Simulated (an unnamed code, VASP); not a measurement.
# Ti32O65 (start site: O_i (6-fold void)): VASP beside the unnamed code

Aim: how closely do two programs agree when they are given the same cell, functional and k mesh? The cell is taken from a series of runs on this material, whose earlier steps may have relaxed, scaled, displaced or heated it; both programs get it as it stands.

Main program and level: unnamed code; plane waves, with VASP 6.6.1 beside it; PBEsol.

## Step 1: Starting point

The cell holds 97 atoms: 32 Ti and 65 O. Cell: a = 9.092 Å, b = 11.028 Å, c = 9.789 Å, α = 90.0°, β = 90.0°, γ = 90.0°. It derives from TiO2 (TiO2 (Pbcn)). Nearest the centre at fractional (0.000, 0.309, 0.375): O97 at 1.05 Å, O34 at 1.97 Å, O40 at 2.02 Å, O73 at 2.08 Å, Ti17 at 2.13 Å, O67 at 2.20 Å, O36 at 2.31 Å, Ti4 at 2.33 Å. The cell carries charge −2.

## Step 2: unnamed code: single point, PBEsol

The unnamed code runs on its PAW soft_1 files.

With cell and atoms fixed, the geometry can't cause a difference; cores, projectors, grids and the points listed under the comparison can.

Input file input.yaml:

```yaml
crystal:
  checkpoint: "../qm2_M2.relax.run"
  host: checkpoint
total_charge: -2
basis:
  ecutwfc: 420
  xc_grid: 2
hamiltonian:
  xc: pbesol
  pseudopotentials: { kind: paw, paw: { folder: soft_1 }, xc_functional: pbe }
kpoints:
  mp_grid: { grid: [1, 1, 1], shift: [0.25, 0.25, 0.25] }
magnetization:
  spin_polarized: true
  initial_magnetization: 2
  spin_locking: { lock_magnetization: hard }
scf:
  occupations: { method: fermi_dirac, width: 0.01 }
  max_iter: 60
output:
  forces: true
  eigenvalues: true
  charged_corrections:
    epsilon: [8.12, 6.56, 7.66]
    static_epsilon: [96.87, 32.6, 88.34]
    defect_position: [0.0, 0.308589, 0.375]
  eigenstates: { localisation: true }
  populations: true
  efg: {}
checkpoint:
  write: "../qm2_M2.pbesol.run"
  compress: false
  write_wavefunctions: false
  write_every: 100000
```

Started as:

```bash
$ dft run input.yaml --threads 32 --pin off --max-ram 56524MiB --backend cuda --events-out ev --progress --plain --runs-dir out --max-vram 78GiB
```

Numbers of over 12 decimals in the logs are rounded to 6 here.

Output:

```text
crystal.checkpoint: the structure is that of <dir>, a `relax` run, at its step 24: its result, under r2scan at a charge of -2 e; 97 atoms read, 3 with a starting moment; this deck's functional is pbesol; this run starts in the magnetic order that was found there; no density is read with it (checkpoint.read); crystal.structure_sha256 for this input is
Engine: dft, aarch64-unknown-linux-gnu
Pseudopotentials: kind: paw
Pseudopotential: Ti, paw, valence charge 12, recommended cutoff 420 eV (normal), soft_1/Ti.paw
Pseudopotential: O, paw, valence charge 6, recommended cutoff 420 eV (normal), soft_1/O.paw
Functional definition: PBEsol
  exchange = pbesol_x
  correlation = pbesol_c
[...]
Crystal: 97 atoms, lattice volume = 981.528 Å³
Basis set: ecut = 420 eV, 19195 PW (Γ), exchange–correlation on 128×150×144 points (8 copies of the dense FFT grid, shifted against one another)
Bands: 486, of which v1, the nominal top of the filled ones, is band 388 counted from 1 (387 counted from 0)
Symmetry: 1 space group operations
Space group: P1 (ITA 1), of the structure as read, at distance tolerance 9.9e-5 Å
Magnetic group: BNS 1.1 (UNI 1), of the structure as read, at distance tolerance 9.9e-5 Å
k-points: 1
Non-local potential: Ti, projectors of the file, l = 0: 3, l = 1: 2, l = 2: 3, l = 3: 1
Non-local potential: O, projectors of the file, l = 0: 2, l = 1: 2, l = 2: 1
PAW form: soft (Blöchl's): semilocal exchange-correlation on the pseudo side does not see the compensation charge
PAW frozen core: Ti, regenerated for the run's functional, and the local potential with it (the file was generated under x = pbe(κ = 0.804, μ = 0.219515), c = pbe(β = 0.066725))
PAW frozen core: O, regenerated for the run's functional, and the local potential with it (the file was generated under x = pbe(κ = 0.804, μ = 0.219515), c = pbe(β = 0.066725))
PAW one-centre angular grid: Ti, 590 points (default); XC on 64 Gauss nodes
PAW one-centre angular grid: O, 110 points (default); XC on 64 Gauss nodes
Initial density: superposition of atomic densities (chi_scale 0.1, normalization cell, long waves kept (reshape's long-wave potential 0.08 eV rms))
Starting moments: Σ|m| = 2 μB on 3 of 97 sites
Initial wavefunctions: pseudopotential atomic-orbital guess
[...]
Functional: x = pbesol(κ = 0.804, μ = 0.123457), c = pbesol(β = 0.046)
SCF iter   1: F=—  HF=-115728.918366 eV  |F-HF|=—  |Δ(HF+E_count)|=         —  Δρ=2.81e-2 (↑2.81e-2 ↓2.81e-2)  dr2=2.68e1  dr2_m=3.13e-1  M=2.000 μB ∫|m|=2.091 μB  β_m=0.30  ethr=3.10e-3  ⟨swp⟩=4.0  Hψ=2955  notcnv=0  defer=8
preconditioner: auto → Resta (q_TF=auto, 2.624 Å⁻¹)  ε∞=8.6  [insulator: Δε(μ)=0.053 eV  Ē_g=9.782 eV  σ=0.010 eV  W_gap=0.87  n_scr=286 (ndim 8)  ℏωp=27.0 eV  f_vac=0.000  D(μ)=14.81/eV (n_scr^D=80)  ε∞_Penn≈8.6]
spin=Collinear: Resta preconditioning applied to the charge; magnetization (m = ρ↑ − ρ↓) channel mixes plain (no charge-response kernel on spin).
SCF iter   2: F=—  HF=-115728.077846 eV  |F-HF|=—  |Δ(HF+E_count)|=   8.41e-1  Δρ=1.97e-2 (↑1.92e-2 ↓1.97e-2)  dr2=1.11e1  dr2_m=1.98e-1  M=2.000 μB ∫|m|=2.087 μB  β_m=0.51  ethr=3.10e-3  ⟨swp⟩=2.0  Hψ=1156  notcnv=0  defer=160
SCF iter   3: F=—  HF=-115728.336321 eV  |F-HF|=—  |Δ(HF+E_count)|=   2.58e-1  Δρ=1.16e-2 (↑1.16e-2 ↓9.52e-3)  dr2=4.54e0  dr2_m=7.71e-2  M=2.000 μB ∫|m|=2.146 μB  β_m=0.53  ethr=1.43e-3  ⟨swp⟩=2.5  Hψ=1749  notcnv=0  defer=154
SCF iter   4: F=—  HF=-115728.112704 eV  |F-HF|=—  |Δ(HF+E_count)|=   2.24e-1  Δρ=6.29e-3 (↑6.29e-3 ↓3.30e-3)  dr2=1.17e0  dr2_m=4.28e-2  M=2.000 μB ∫|m|=2.142 μB  β_m=0.47  ethr=5.85e-4  ⟨swp⟩=3.0  Hψ=2709  notcnv=0  defer=160
SCF iter   5: F=—  HF=-115728.021125 eV  |F-HF|=—  |Δ(HF+E_count)|=   9.16e-2  Δρ=1.93e-3 (↑1.93e-3 ↓1.86e-3)  dr2=1.15e-1  dr2_m=1.63e-3  M=2.000 μB ∫|m|=2.156 μB  β_m=0.65  ethr=1.50e-4  ⟨swp⟩=4.5  Hψ=1612  notcnv=0  defer=160
SCF iter   6: F=—  HF=-115728.070773 eV  |F-HF|=—  |Δ(HF+E_count)|=   4.96e-2  Δρ=1.04e-3 (↑1.04e-3 ↓9.03e-4)  dr2=4.40e-2  dr2_m=5.61e-4  M=2.000 μB ∫|m|=2.158 μB  β_m=0.65  ethr=1.49e-5  ⟨swp⟩=4.0  Hψ=1619  notcnv=0  defer=160
[...]
SCF 1 converged in 15 iterations: F = -115728.084931 eV  dr2 = 5.91e-8
[...]
SCF converged after 15 iterations
[...]
--- Löwdin populations: 97 sites ---
  site symbol       q [e]    m [muB]
     0     Ti     10.6498     0.0327
     1     Ti     10.6659     0.0712
     2     Ti     10.6511     0.0271
     3     Ti     10.6740     0.0706
     4      O      6.6533     0.0057
     5      O      6.6729     0.0007
     6      O      6.6573    -0.0010
     7      O      6.6056     0.0807
     8      O      6.6584    -0.0008
     9      O      6.6621     0.0025
    10      O      6.6576     0.0014
    11      O      6.6513    -0.0009
    12     Ti     10.6518     0.0261
    13     Ti     10.6568     0.0903
    14     Ti     10.6528     0.0274
    15     Ti     10.6496     0.0320
    16      O      6.6586    -0.0010
    17      O      6.6631    -0.0002
    18      O      6.6714    -0.0016
    19      O      6.6618    -0.0023
    20      O      6.6555    -0.0005
    21      O      6.6632    -0.0014
    22      O      6.6611    -0.0011
    23      O      6.6606    -0.0018
[...]
89      O      6.6675     0.0002
    90      O      6.6648     0.0005
    91      O      6.6630    -0.0000
    92      O      6.6686    -0.0001
    93      O      6.6610     0.0006
    94      O      6.6554    -0.0012
    95      O      6.6656    -0.0003
    96      O      6.4995     0.4931
  spilling = 0.003353 (of n_electrons = 776.000000)
```

It took 6.2 s on 1 × NVIDIA GB200 (shared by up to 2 runs) with 32 threads of Arm Neoverse V2, shared host; peak memory 2.3 GiB.

In the SCF lines HF is the Harris–Foulkes energy and dr2 the Hartree energy of the density residual, in eV; the loop may stop once dr2 is under the threshold and the program's other checks hold. Hψ counts applications of the Hamiltonian.

## Step 3: VASP: single point, PBEsol

The same cell, functional, mesh and smearing now go to VASP, with its own data sets.

Lines of VASP's logs that name or quote its potential files are left out.

Input file INCAR:

```
SYSTEM = Ti32O65
PREC = Accurate
ENCUT = 520
EDIFF = 1E-06
NELM = 200
ISMEAR = -1
SIGMA = 0.01
LREAL = Auto
ALGO = Normal
GGA = PS
NELECT = 776
NBANDS = 456
ISPIN = 2
MAGMOM = 0.02 0.05 0.02 0.05 0.02 0.06 0.02 0.02 0 0.01 0.01 0.02 0 0 0 0 0.18 0.02 0.08 0.02 0.02 0.01 0.03 0.02 0 0.01 0 0.01 0 0 0 0 0.01 0 -0 0.07 -0 0 0 0 -0 -0 -0 -0 -0 -0 -0 -0 0 -0 -0 -0 -0 0 0 -0 -0 0 0 0 -0 -0 -0 -0 -0 -0 0.01 -0 0.32 0.02 -0 0 -0.01 -0 -0 -0 -0 -0 -0 -0 -0 0 0 -0 0 0 -0 -0 0 0 0 -0 -0 0 -0 -0 0.43
LASPH = .TRUE.
LMAXMIX = 4
LORBIT = 11
LWAVE = .FALSE.
LCHARG = .FALSE.
ISIF = 2
ISYM = 0
NUPDOWN = 2
GGA_COMPAT = .FALSE.
NCORE = 2
```

Input file POSCAR:

```
Ti32O65
1.0
    9.0921830200      0.0000000000      0.0000000000
    0.0000000000     11.0276845349      0.0000000000
    0.0000000000      0.0000000000      9.7892710761
Ti O
32 65
Direct
    0.2548513462      0.3383866890      0.3777625792
    0.9951417054      0.4044790169      0.1405445942
    0.2532258733      0.1655697992      0.1250140098
    0.9963330105      0.0970673138      0.3713313192
[... 1 atom line left out ...]
    0.0020307796      0.4134162280      0.6240149862
    0.2500276796      0.1641389845      0.6253955741
[... 4 atom lines left out ...]
    0.9954562466      0.5884229845      0.3720922693
[... 4 atom lines left out ...]
    0.7659232825      0.3203350618      0.3695774234
[... 1 atom line left out ...]
    0.7406564461      0.1634942501      0.1166308598
[... 3 atom lines left out ...]
    0.7486633713      0.1630720227      0.6281646490
[... 9 atom lines left out ...]
    0.3740549073      0.3082235913      0.0358748938
    0.1144431708      0.4410267971      0.4575429590
    0.3931254111      0.4418684997      0.2934065590
    0.1677512915      0.3228429496      0.1986229662
    0.3659011408      0.1906785883      0.2927417229
    0.1131470777      0.0642894469      0.2091355715
[... 1 atom line left out ...]
    0.1418823100      0.1923263594      0.4638747694
    0.3663767295      0.3111279541      0.5429536272
    0.1122461912      0.4394915999      0.9624599969
[... 1 atom line left out ...]
    0.1376633615      0.3111390650      0.7115013100
[... 1 atom line left out ...]
    0.1157666768      0.0605566882      0.7121592404
    0.3860025281      0.0581388708      0.5421445316
    0.1352943139      0.1926131993      0.9619652862
[... 1 atom line left out ...]
    0.1150041004      0.9448481167      0.4594099889
[... 3 atom lines left out ...]
    0.1142091238      0.5601933574      0.2111002130
[... 1 atom line left out ...]
    0.1366774095      0.6926697957      0.4611960624
[... 5 atom lines left out ...]
    0.1170746860      0.5597161378      0.7118644387
[... 2 atom lines left out ...]
    0.8628296475      0.3067188026      0.0391652113
    0.6173469149      0.4428324013      0.4609776544
    0.8737672773      0.4613436395      0.2902642217
    0.6377729973      0.3100863069      0.2057067886
    0.8062431700      0.1448951747      0.3049903864
[... 1 atom line left out ...]
    0.8848725711      0.0592539348      0.0417640429
    0.6244079790      0.1953260983      0.4699322224
    0.8646024589      0.3101308473      0.5461141739
[... 1 atom line left out ...]
    0.8864246299      0.4417034894      0.7909545631
    0.6369567544      0.3102625251      0.7122343183
    0.8648143483      0.1911425534      0.7931537205
[... 1 atom line left out ...]
    0.8885372563      0.0625354439      0.5444456220
[... 3 atom lines left out ...]
    0.8908921493      0.9369714751      0.2924433368
[... 1 atom line left out ...]
    0.8661011957      0.6974376623      0.2901906949
    0.6144253153      0.5625081426      0.2088203481
    0.8859994996      0.5575405725      0.0422758044
[... 7 atom lines left out ...]
    0.8893700991      0.5618429708      0.5435017491
[... 1 atom line left out ...]
    0.9585081281      0.2641627675      0.2888653224
```

Input file KPOINTS:

```
Points of the shifted mesh
1
Reciprocal
 0.2500000000  0.2500000000  0.2500000000 1
```

PAW data sets: Ti_sv and O (PBE family, release 64).

Started as:

```bash
$ mpirun -np 8 vasp_std
```

Output:

```text
[banner, memory and clock lines left out]
running    8 mpi-ranks, on    1 nodes
[...]
|                                                                             |
|               ----> ADVICE to this user running VASP <----                  |
|                                                                             |
|     You enforced a specific xc type in the INCAR file but a different       |
|     [... a line on the potential file left out ...]
|     I HOPE YOU KNOW WHAT YOU ARE DOING!                                     |
|                                                                             |

 LDA part: xc-table for (Slater+PW92), standard interpolation
 POSCAR, INCAR and KPOINTS ok, starting setup
[...]
entering main loop
       N       E                     dE             d eps       ncg     rms          rms(c)
DAV:   1     0.136292097129E+05    0.13629E+05   -0.37016E+05  1824   0.205E+03
DAV:   2     0.219968490914E+04   -0.11430E+05   -0.10973E+05  1824   0.662E+02
DAV:   3    -0.796484748861E+03   -0.29962E+04   -0.28860E+04  2184   0.286E+02
DAV:   4    -0.112058028003E+04   -0.32410E+03   -0.32212E+03  2456   0.100E+02
DAV:   5    -0.114698161150E+04   -0.26401E+02   -0.26369E+02  2888   0.242E+01BRMIX: very serious problems
 the old and the new charge density differ
 old charge density:   774.00000 new  776.00001
    0.130E+02
DAV:   6    -0.893962147053E+03    0.25302E+03   -0.17603E+03  2512   0.104E+02    0.521E+01
DAV:   7    -0.890088828663E+03    0.38733E+01   -0.29667E+02  2576   0.339E+01    0.313E+01
DAV:   8    -0.889970814367E+03    0.11801E+00   -0.69187E+01  2664   0.212E+01    0.167E+01
DAV:   9    -0.887257020951E+03    0.27138E+01   -0.29017E+01  2640   0.129E+01    0.721E+00
[...]
DAV:  19    -0.887258445064E+03   -0.17163E-05   -0.27781E-05  2712   0.141E-02    0.127E-02
DAV:  20    -0.887258446670E+03   -0.16063E-05   -0.87524E-06  2216   0.809E-03    0.665E-03
DAV:  21    -0.887258446824E+03   -0.15367E-06   -0.21096E-06  1336   0.496E-03
   1 F= -.88725845E+03 E0= -.88725835E+03  d E =-.198332E-03  mag=     2.0000
```

Hardware: 8 MPI ranks of AMD EPYC 7R43 (Zen 3), shared host.

Parts of OUTCAR (step 3):

```text
  FREE ENERGIE OF THE ION-ELECTRON SYSTEM (eV)
  ---------------------------------------------------
  free  energy   TOTEN  =      -887.2584468240 eV

  energy  without entropy=     -887.2582484924  energy(sigma->0) =     -887.25834766

 magnetization (x)
# of ion       s       p       d       tot
------------------------------------------
    1        0.000   0.000   0.029   0.030
    2        0.000   0.001   0.065   0.065
    3        0.000   0.000   0.023   0.024
    4       -0.001  -0.000   0.069   0.069
    5        0.000   0.000   0.023   0.023
    6        0.001   0.001   0.079   0.081
    7        0.000   0.000   0.023   0.024
    8        0.000   0.000   0.029   0.029
    9        0.000   0.000   0.006   0.006
   10        0.000   0.000   0.009   0.010
   11        0.000   0.000   0.008   0.009
   12        0.000   0.000   0.024   0.025
   13        0.000   0.000   0.002   0.002
[...]
--------------------------------------------------
tot          0.021   0.790   0.944   1.754
```

The magnetic state follows from one typed start and may not be the lowest. The cell is charged against a uniform background.

The run ends at a pressure of 3.53 GPa, with forces up to 0.24 eV/Å.

## Step 4: Side by side

Known differences besides the potentials themselves: VASP starts from the moments at which the unnamed code ended; the cutoff is 420 eV in the unnamed code and 520 eV in VASP (PREC = Accurate, projectors in real space); the unnamed code makes its cores anew for this functional, VASP keeps those of its PBE data sets; site moments are counted in spheres of each program's own size. Total energies have different zeros and are not compared.

Both answers:

```csv
quantity,unnamed code,VASP,difference
"total moment, fixed by the input (μB)",2.00,2.00,0.00
moment on O97 (μB),0.43,0.41,+0.02
moment on O69 (μB),0.32,0.30,+0.01
moment on Ti17 (μB),0.18,0.23,-0.06
moment on Ti19 (μB),0.08,0.11,-0.03
moment on Ti6 (μB),0.06,0.08,-0.02
moment on O36 (μB),0.07,0.07,0.00
moment on Ti4 (μB),0.05,0.07,-0.02
moment on Ti2 (μB),0.05,0.07,-0.02
```

Forces on 8 of the 97 atoms, those with the largest forces and the largest differences (eV/Å; atoms numbered as in POSCAR):

```csv
atom,"unnamed code x, y, z","VASP x, y, z"
Ti4,"0.062, -0.026, 0.032","0.088, -0.068, 0.051"
Ti17,"0.152, -0.133, -0.065","0.107, -0.116, -0.046"
O66,"0.066, -0.076, -0.087","0.100, -0.079, -0.129"
O67,"-0.108, -0.118, 0.078","-0.142, -0.106, 0.096"
O68,"0.138, -0.002, 0.126","0.152, -0.023, 0.134"
O69,"-0.154, 0.040, 0.057","-0.196, 0.017, 0.062"
O73,"-0.111, 0.017, -0.126","-0.125, -0.010, -0.128"
O97,"-0.003, 0.209, -0.004","0.033, 0.232, -0.022"
```

The forces differ by 18 meV/Å r.m.s., which is 40.4 % of the r.m.s. force of 0.044 eV/Å (both taken over all components). The cell carries a charge of -2 e against a uniform background, so its pressure also hangs on how the neutralising background is counted, and in a defect's cell a gap may be the spacing between its levels.

## Step 5: Results

```
r.m.s. force difference (single point, PBEsol) : 18 meV/Å
```

The r.m.s. force difference is 18 meV/Å (single point, PBEsol), beyond the 12 meV/Å picked in this series as the mark of a large difference. What causes the difference of the single point, PBEsol pair stays open here. Such differences can come from data sets, numerical settings and the points named under the comparisons, not from the functional's error against experiment.

[Lines on the potential files, build, host, timing and source positions are cut from VASP's logs without a mark.]

[Logs are printed without paths, hosts, clocks, repeated set-up lines and the standing remarks that a program may print on its own settings, such as how far it seeks lower states.]

[Hosts, paths, dates, database ids (printed as entryN), source tags and the programs' standing remarks are cut or masked in the printed files.]

[VASP runs that did not converge can be left out without a line of their own.]
